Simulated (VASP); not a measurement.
# A VASP study of Sn (PBE + D3(BJ)): structure first, properties next, part 3 of 4

How well does PBE + D3(BJ) reproduce what experiment finds for Sn? The cell is relaxed first, and properties follow on it. The start is a cell from a database of measured crystal structures.

VASP 6.6.1; PBE with D3(BJ); plane waves and PAW (Sn_d).

So far. Step 4 (Band structure (PBE + D3(BJ))): There is no gap at this level. Step 5 (Density of states (PBE + D3(BJ))): The finer mesh and the other smearing move the Fermi level by +0.05 eV from the 8×8×8 run, a small shift, which tests the Fermi level alone. Of the states within 0.3 eV of the Fermi level, the largest shares in the PAW spheres are Sn p 42 % and Sn s 10 %. The rest lies in smaller channels or between the spheres. The relaxed cell has a = 5.797, c = 3.236 Å (conventional setting).

The database entry behind the starting cell differs from later determinations by our own check (about 0.15 % long, nanocrystals), so it need not match the best structure at ambient conditions.

## Step 6: Zone-centre phonons (PBE + D3(BJ))

Zone-centre modes test whether the atoms sit at a minimum within this cell. IBRION = 6 takes the force constants from differences of forces between displaced cells, so the forces must be tight.

Contents of INCAR:

```
SYSTEM = Sn
PREC = Accurate
ENCUT = 400
EDIFF = 1E-08
NELM = 100
ISMEAR = 1
SIGMA = 0.2
LREAL = .FALSE.
ALGO = Normal
GGA = PE
IVDW = 12
NBANDS = 20
LORBIT = 11
LWAVE = .FALSE.
LCHARG = .FALSE.
KPAR = 2
IBRION = 6
NFREE = 2
POTIM = 0.015
ISIF = 2
NSW = 1
```

Contents of POSCAR:

```
Sn
1.0
   -2.8984441621      2.8984441621      1.6181218377
    2.8984441621     -2.8984441621      1.6181218377
    2.8984441621      2.8984441621     -1.6181218377
Sn
2
Direct
    0.0000000000      0.0000000000      0.0000000000
    0.7500000000      0.2500000000      0.5000000000
```

Contents of KPOINTS:

```
Automatic mesh
0
Gamma
14 14 14
0 0 0
```

PAW data sets: Sn_d (PBE family, release 64).

Launch:

```console
$ mpirun -np 2 vasp_std
```

What it wrote:

```text
[... set-up lines as in an earlier step ...]
 entering main loop
       N       E                     dE             d eps       ncg     rms          rms(c)
DAV:   1     0.202148984318E+03    0.20215E+03   -0.12736E+04  9868   0.188E+03
DAV:   2     0.120577601601E+02   -0.19009E+03   -0.18676E+03  9848   0.411E+02
DAV:   3    -0.702079469287E+01   -0.19079E+02   -0.18931E+02 11112   0.129E+02
DAV:   4    -0.758496722928E+01   -0.56417E+00   -0.56372E+00 11064   0.250E+01
DAV:   5    -0.760770577002E+01   -0.22739E-01   -0.22738E-01 13576   0.455E+00    0.240E+00
DAV:   6    -0.759094885604E+01    0.16757E-01   -0.32380E-02 13280   0.262E+00    0.134E+00
DAV:   7    -0.758654753211E+01    0.44013E-02   -0.19817E-02 13204   0.205E+00    0.167E-01
DAV:   8    -0.758649902608E+01    0.48506E-04   -0.21752E-03 11604   0.626E-01    0.361E-02
DAV:   9    -0.758650498866E+01   -0.59626E-05   -0.65274E-05 13300   0.791E-02    0.130E-02
DAV:  10    -0.758650403665E+01    0.95201E-06   -0.81586E-06 12280   0.362E-02    0.197E-03
DAV:  11    -0.758650403216E+01    0.44888E-08   -0.47879E-07 11284   0.859E-03    0.122E-03
DAV:  12    -0.758650369082E+01    0.34134E-06   -0.46178E-08 10184   0.225E-03    0.273E-04
DAV:  13    -0.758650370920E+01   -0.18381E-07   -0.30256E-09  6692   0.575E-04    0.878E-05
DAV:  14    -0.758650370467E+01    0.45384E-08   -0.97038E-10  6124   0.351E-04
   1 F= -.83643421E+01 E0= -.83643300E+01  d E =-.364312E-04
 Found     2 degrees of freedom:
 Finite differences POTIM= 0.01500 DOF=   2
 bond charge predicted
       N       E                     dE             d eps       ncg     rms          rms(c)
DAV:   1    -0.758335524760E+01    0.31485E-02   -0.10903E+00 32940   0.663E+00    0.109E-01
DAV:   2    -0.758602182900E+01   -0.26666E-02   -0.26835E-02 43092   0.156E+00    0.352E-02
DAV:   3    -0.758603803183E+01   -0.16203E-04   -0.18838E-04 35156   0.125E-01    0.298E-02
DAV:   4    -0.758603919716E+01   -0.11653E-05   -0.16890E-05 44840   0.463E-02    0.911E-03
DAV:   5    -0.758603933585E+01   -0.13869E-06   -0.12587E-06 38280   0.939E-03    0.133E-03
DAV:   6    -0.758603929478E+01    0.41073E-07   -0.11938E-07 34904   0.305E-03    0.859E-04
DAV:   7    -0.758603930011E+01   -0.53292E-08   -0.60294E-09 20020   0.105E-03
   2 F= -.83638770E+01 E0= -.83638673E+01  d E =-.291027E-04
[...]
3 F= -.83638770E+01 E0= -.83638673E+01  d E =-.290974E-04
[...]
4 F= -.83642816E+01 E0= -.83642692E+01  d E =-.372605E-04
 Finite differences progress:
  Degree of freedom:   2/  2
  Displacement:        1/  2
  Total:               3/  4
 bond charge predicted
       N       E                     dE             d eps       ncg     rms          rms(c)
DAV:   1    -0.757809355629E+01    0.83496E-02   -0.33304E+00 19048   0.113E+01    0.140E-01
DAV:   2    -0.758640535681E+01   -0.83118E-02   -0.83874E-02 24004   0.262E+00    0.558E-02
DAV:   3    -0.758644217302E+01   -0.36816E-04   -0.55142E-04 20228   0.216E-01    0.427E-02
DAV:   4    -0.758644248604E+01   -0.31302E-06   -0.55413E-05 22756   0.962E-02    0.140E-02
DAV:   5    -0.758644342900E+01   -0.94296E-06   -0.43588E-06 22732   0.196E-02    0.188E-03
DAV:   6    -0.758644314854E+01    0.28046E-06   -0.39354E-07 20116   0.898E-03    0.624E-04
DAV:   7    -0.758644312411E+01    0.24427E-07   -0.24459E-08 13752   0.196E-03    0.131E-04
DAV:   8    -0.758644315811E+01   -0.33996E-07   -0.73435E-09 10320   0.125E-03    0.480E-05
DAV:   9    -0.758644315615E+01    0.19540E-08   -0.18586E-09  9952   0.501E-04
   5 F= -.83642816E+01 E0= -.83642692E+01  d E =-.372612E-04
 Finite differences progress:
  Degree of freedom:   2/  2
  Displacement:        2/  2
  Total:               4/  4
```

Elapsed: 4.9 min, on 2 MPI ranks of Intel Xeon 6975P-C (Granite Rapids), shared host; peak memory 1.5 GiB.

Parts of OUTCAR (step 6):

```text
   k-points           NKPTS =    244   k-points in BZ     NKDIM =    244   number of bands    NBANDS=     20

   NELECT =      28.0000    total number of electrons

 Edisp (eV)   -0.77784

 E-fermi :   7.9377

 k-point     1 :       0.0000    0.0000    0.0000
  band No.  band energies     occupation
    ...
     10     -13.2010      2.00000
     11      -3.1669      2.00000
     12       4.5619      2.00000
     13       6.0627      2.00000
     14       6.0758      2.00000
     15      11.0150     -0.00000
     16      14.3477      0.00000
     17      14.3758      0.00000
     18      14.4254      0.00000
     19      14.5182      0.00000
    ...

 Edisp (eV)   -0.77784

  Total       0.21793     0.11022    -0.29145     0.00000     0.00000     0.00000
  in kB       6.42150     3.24777    -8.58770     0.00000     0.00000     0.00000
  external pressure =        0.36 kB  Pullay stress =        0.00 kB

 POSITION                                       TOTAL-FORCE (eV/Angst)
 -----------------------------------------------------------------------------------
      0.00000      0.00000     -0.01500         0.000000     -0.000000      0.007569
      0.00000      2.89844      0.80906        -0.000000      0.000000     -0.007569
 -----------------------------------------------------------------------------------
    total drift:                               -0.000001     -0.000001     -0.000137

  FREE ENERGIE OF THE ION-ELECTRON SYSTEM (eV)
  ---------------------------------------------------
  free  energy   TOTEN  =        -8.3642816279 eV

  energy  without entropy=       -8.3642443667  energy(sigma->0) =       -8.36426921

 Eigenvectors and eigenvalues of the dynamical matrix
 ----------------------------------------------------

   1 f  =    4.131343 THz    25.957995 2PiTHz  137.806774 cm-1    17.085855 meV
             X         Y         Z           dx          dy          dz
      0.000000  0.000000  0.000000     0.000000   -0.707107    0.000000
      0.000000  2.898444  0.809061     0.000000    0.707107    0.000000

   2 f  =    4.131343 THz    25.957995 2PiTHz  137.806774 cm-1    17.085855 meV
             X         Y         Z           dx          dy          dz
      0.000000  0.000000  0.000000    -0.707107    0.000000    0.000000
      0.000000  2.898444  0.809061     0.707107    0.000000    0.000000

   3 f  =    1.441069 THz     9.054505 2PiTHz   48.068895 cm-1     5.959781 meV
             X         Y         Z           dx          dy          dz
      0.000000  0.000000  0.000000     0.000000    0.000000   -0.707107
      0.000000  2.898444  0.809061     0.000000    0.000000    0.707107

   4 f  =    0.000000 THz     0.000000 2PiTHz    0.000000 cm-1     0.000000 meV
             X         Y         Z           dx          dy          dz
      0.000000  0.000000  0.000000     0.707107    0.000000    0.000000
      0.000000  2.898444  0.809061     0.707107    0.000000    0.000000

   5 f  =    0.000000 THz     0.000000 2PiTHz    0.000000 cm-1     0.000000 meV
             X         Y         Z           dx          dy          dz
      0.000000  0.000000  0.000000     0.000000    0.707107    0.000000
      0.000000  2.898444  0.809061     0.000000    0.707107    0.000000

   6 f/i=    0.000000 THz     0.000000 2PiTHz    0.000000 cm-1     0.000000 meV
             X         Y         Z           dx          dy          dz
      0.000000  0.000000  0.000000     0.000000    0.000000    0.707107
      0.000000  2.898444  0.809061     0.000000    0.000000    0.707107

 ELASTIC MODULI CONTR FROM IONIC RELAXATION (kBar)
 Direction    XX          YY          ZZ          XY          YZ          ZX
 --------------------------------------------------------------------------------
 XX        -752.9982    752.9982      0.0000      0.0000      0.0000      0.0000
 YY         752.9982   -752.9982      0.0000      0.0000      0.0000      0.0000
 ZZ           0.0000      0.0000      0.0000      0.0000      0.0000      0.0000
 XY           0.0000      0.0000      0.0000      0.0000      0.0000      0.0000
 YZ           0.0000      0.0000      0.0000      0.0000    -46.7557      0.0000
 ZX           0.0000      0.0000      0.0000      0.0000      0.0000    -46.7559
 --------------------------------------------------------------------------------

[... 7 parts as in an earlier step ...]

[... 9 further parts left out ...]
```

CONTCAR:

```
Sn
   1.00000000000000
    -2.8984441621000001    2.8984441621000001    1.6181218377000000
     2.8984441621000001   -2.8984441621000001    1.6181218377000000
     2.8984441621000001    2.8984441621000001   -1.6181218377000000
  Sn
     2
Direct
    -0.0046350032644393   -0.0046350032644393    0.0000000000000000
     0.7500000000000000    0.2500000000000000    0.5000000000000000
```

The last energy, forces, stress and levels in OUTCAR belong to the last displaced cell, not to the cell of POSCAR.

This step gave:

- bands: 20
- irreducible k-points: 244
- pressure of the cell: 0.03582 GPa
- largest force of the cell: 0 eV/Å

Modes at Γ:

```
mode  frequency (cm⁻¹)  symmetry
   1               0.0  acoustic
   2               0.0  acoustic
   3               0.0  acoustic
   4              48.1        Bg
   5             137.8        Eg
   6             137.8        Eg
```

Displacements in mode 4 (48.1 cm⁻¹), the largest set to 1:
```
Sn1  0.00  0.00 -1.00
Sn2  0.00  0.00  1.00
```

Displacements in mode 6 (137.8 cm⁻¹), the largest set to 1:
```
Sn1  0.00 -1.00  0.00
Sn2  0.00  1.00  0.00
```

The three acoustic modes come out at zero, and all others are real. By the characters of their eigenvectors the optical modes sort into (cm⁻¹) Raman active: Bg 48, Eg 138. B labels carry no number here, since it depends on the setting of the axes. With a centre of inversion no mode is active in both.

## Step 7: Independent-particle dielectric function (PBE + D3(BJ))

LOPTICS sums transitions from filled to empty bands. NBANDS is raised for it.

Contents of INCAR:

```
SYSTEM = Sn
PREC = Accurate
ENCUT = 400
EDIFF = 1E-06
NELM = 100
ISMEAR = 1
SIGMA = 0.2
LREAL = .FALSE.
ALGO = Normal
GGA = PE
IVDW = 12
NBANDS = 30
LORBIT = 11
LWAVE = .FALSE.
LCHARG = .FALSE.
KPAR = 2
LOPTICS = .TRUE.
NEDOS = 1500
CSHIFT = 0.1
```

POSCAR is that of step 6.

Contents of KPOINTS:

```
Automatic mesh
0
Gamma
12 12 12
0 0 0
```

Launch:

```console
$ mpirun -np 2 vasp_std
```

What it wrote:

```text
[... set-up lines as in an earlier step ...]
 entering main loop
       N       E                     dE             d eps       ncg     rms          rms(c)
DAV:   1     0.243510389156E+03    0.24351E+03   -0.10741E+04 11262   0.125E+03
DAV:   2     0.238344987715E+02   -0.21968E+03   -0.20959E+03  9880   0.378E+02
DAV:   3    -0.658895715842E+01   -0.30423E+02   -0.30178E+02 11132   0.105E+02
DAV:   4    -0.758192265410E+01   -0.99297E+00   -0.99224E+00 11834   0.212E+01
DAV:   5    -0.761031180829E+01   -0.28389E-01   -0.28387E-01 13266   0.342E+00    0.239E+00
DAV:   6    -0.759336067408E+01    0.16951E-01   -0.22045E-02 13946   0.172E+00    0.135E+00
DAV:   7    -0.758889699979E+01    0.44637E-02   -0.13897E-02 13882   0.138E+00    0.159E-01
DAV:   8    -0.758884985502E+01    0.47145E-04   -0.23542E-03 12920   0.480E-01    0.370E-02
DAV:   9    -0.758885762428E+01   -0.77693E-05   -0.83179E-05 11814   0.734E-02    0.106E-02
DAV:  10    -0.758885911790E+01   -0.14936E-05   -0.64140E-06 12864   0.167E-02    0.219E-03
DAV:  11    -0.758885907570E+01    0.42207E-07   -0.18376E-07  7396   0.406E-03
   1 F= -.83666975E+01 E0= -.83668680E+01  d E =0.511519E-03
 optical routines
 imaginary and real dielectric function
 recalculating local potential from charge density
 direction            1
 direction            2
 direction            3
```

Run time: 38 s. Hardware: 2 MPI ranks; peak memory 0.86 GiB.

Parts of OUTCAR (step 7):

```text
   k-points           NKPTS =    163   k-points in BZ     NKDIM =    163   number of bands    NBANDS=     30

   NELECT =      28.0000    total number of electrons

 E-fermi :   7.9743

 k-point     1 :       0.0000    0.0000    0.0000
  band No.  band energies     occupation
    ...
     10     -13.1995      2.00000
     11      -3.1669      2.00000
     12       4.5614      2.00000
     13       6.0698      2.00000
     14       6.0698      2.00000
     15      11.0156     -0.00000
     16      14.3624      0.00000
     17      14.3624      0.00000
     18      14.4251      0.00000
     19      14.5178      0.00000
    ...

 Edisp (eV)   -0.77784

  Total       0.26510     0.26510    -0.49691     0.00000     0.00000     0.00000
  in kB       7.81108     7.81108   -14.64155     0.00000     0.00000     0.00000
  external pressure =        0.33 kB  Pullay stress =        0.00 kB

 POSITION                                       TOTAL-FORCE (eV/Angst)
 -----------------------------------------------------------------------------------
      0.00000      0.00000      0.00000         0.000000     -0.000000      0.000000
      0.00000      2.89844      0.80906        -0.000000      0.000000     -0.000000
 -----------------------------------------------------------------------------------
    total drift:                                0.000000      0.000000      0.000000

  FREE ENERGIE OF THE ION-ELECTRON SYSTEM (eV)
  ---------------------------------------------------
  free  energy   TOTEN  =        -8.3666975149 eV

  energy  without entropy=       -8.3672090339  energy(sigma->0) =       -8.36686802

 plasma frequency squared (from intraband transitions) (eV^2)
  --------------------------------------------------------------------------------------
      84.330       0.000       0.000
       0.000      84.330       0.000
       0.000       0.000      52.550

[... 8 parts as in an earlier step ...]

[... 8 further parts left out ...]
```

These are independent-particle spectra without excitons or local fields, and fine structure depends on the mesh and on CSHIFT. The intraband (Drude) part is not in this spectrum.

This step gave:

```
SCF cycles              : 11
bands                   : 30
irreducible k-points    : 163
free energy (TOTEN)     : -8.367 eV
energy at zero smearing : -8.367 eV
Fermi energy            : 7.974 eV
pressure                : 0.03269 GPa
```

The imaginary dielectric function has structure finer than the step of the table below, so its rows give means over 1 eV, whole bins alone (the curve runs from 0 to 25.0 eV). Peaks (eV: height): xx 0.2: 62.6, 1.1: 71.6; zz 1.1: 57.1.

Imaginary dielectric function against photon energy; means over each step:

```
photon energy (eV)      xx      zz
                 1    49.8    40.8
                 2    19.7    26.5
                 3    6.68    12.4
                 4    5.79    6.79
                 5    4.13    3.14
                 6    2.07    1.65
                 7    1.16   0.934
                 8   0.778   0.725
                 9   0.615   0.572
                10   0.490   0.512
                11   0.287   0.383
                12   0.255   0.313
                13   0.191   0.226
                14   0.146   0.158
                15   0.109   0.115
                16  0.0852  0.0835
                17  0.0740  0.0751
                18  0.0588  0.0611
                19  0.0561  0.0601
                20  0.0467  0.0624
                21  0.0770  0.0829
                22   0.231   0.250
                23   0.226   0.246
                24   0.248   0.243
```

Real dielectric function against photon energy:

| photon energy (eV) | xx | zz |
| --- | --- | --- |
| 0 | 139 | 51.5 |
| 1 | 39.6 | 40.9 |
| 2 | -19.7 | -8.36 |
| 3 | -3.30 | -4.23 |
| 4 | -3.81 | -6.73 |
| 5 | -3.88 | -5.27 |
| 6 | -3.21 | -2.87 |
| 7 | -1.92 | -1.81 |
| 8 | -1.11 | -1.04 |
| 9 | -0.640 | -0.647 |
| 10 | -0.255 | -0.347 |
| 11 | -0.134 | -0.0940 |
| 12 | 0.0407 | -0.00366 |
| 13 | 0.246 | 0.163 |
| 14 | 0.377 | 0.290 |
| 15 | 0.431 | 0.398 |
| 16 | 0.552 | 0.521 |
| 17 | 0.637 | 0.593 |
| 18 | 0.700 | 0.677 |
| 19 | 0.763 | 0.740 |
| 20 | 0.839 | 0.803 |
| 21 | 0.966 | 0.940 |
| 22 | 0.926 | 0.895 |
| 23 | 0.900 | 0.865 |
| 24 | 0.903 | 0.869 |

[end of part 3 of 4]

[Lines on the potential files, build, host, timing and source positions are cut from VASP's logs without a mark.]

[Logs are printed without paths, hosts, clocks, repeated set-up lines and the standing remarks that a program may print on its own settings, such as how far it seeks lower states.]

[Hosts, paths, dates, database ids (printed as entryN), source tags and the programs' standing remarks are cut or masked in the printed files.]

[A measured line is paired with the nearest computed mode of its activity, which favours agreement.]

[In band tables of VASP the shares of atoms and orbitals are scaled to a sum of 1 inside the atoms' spheres.]
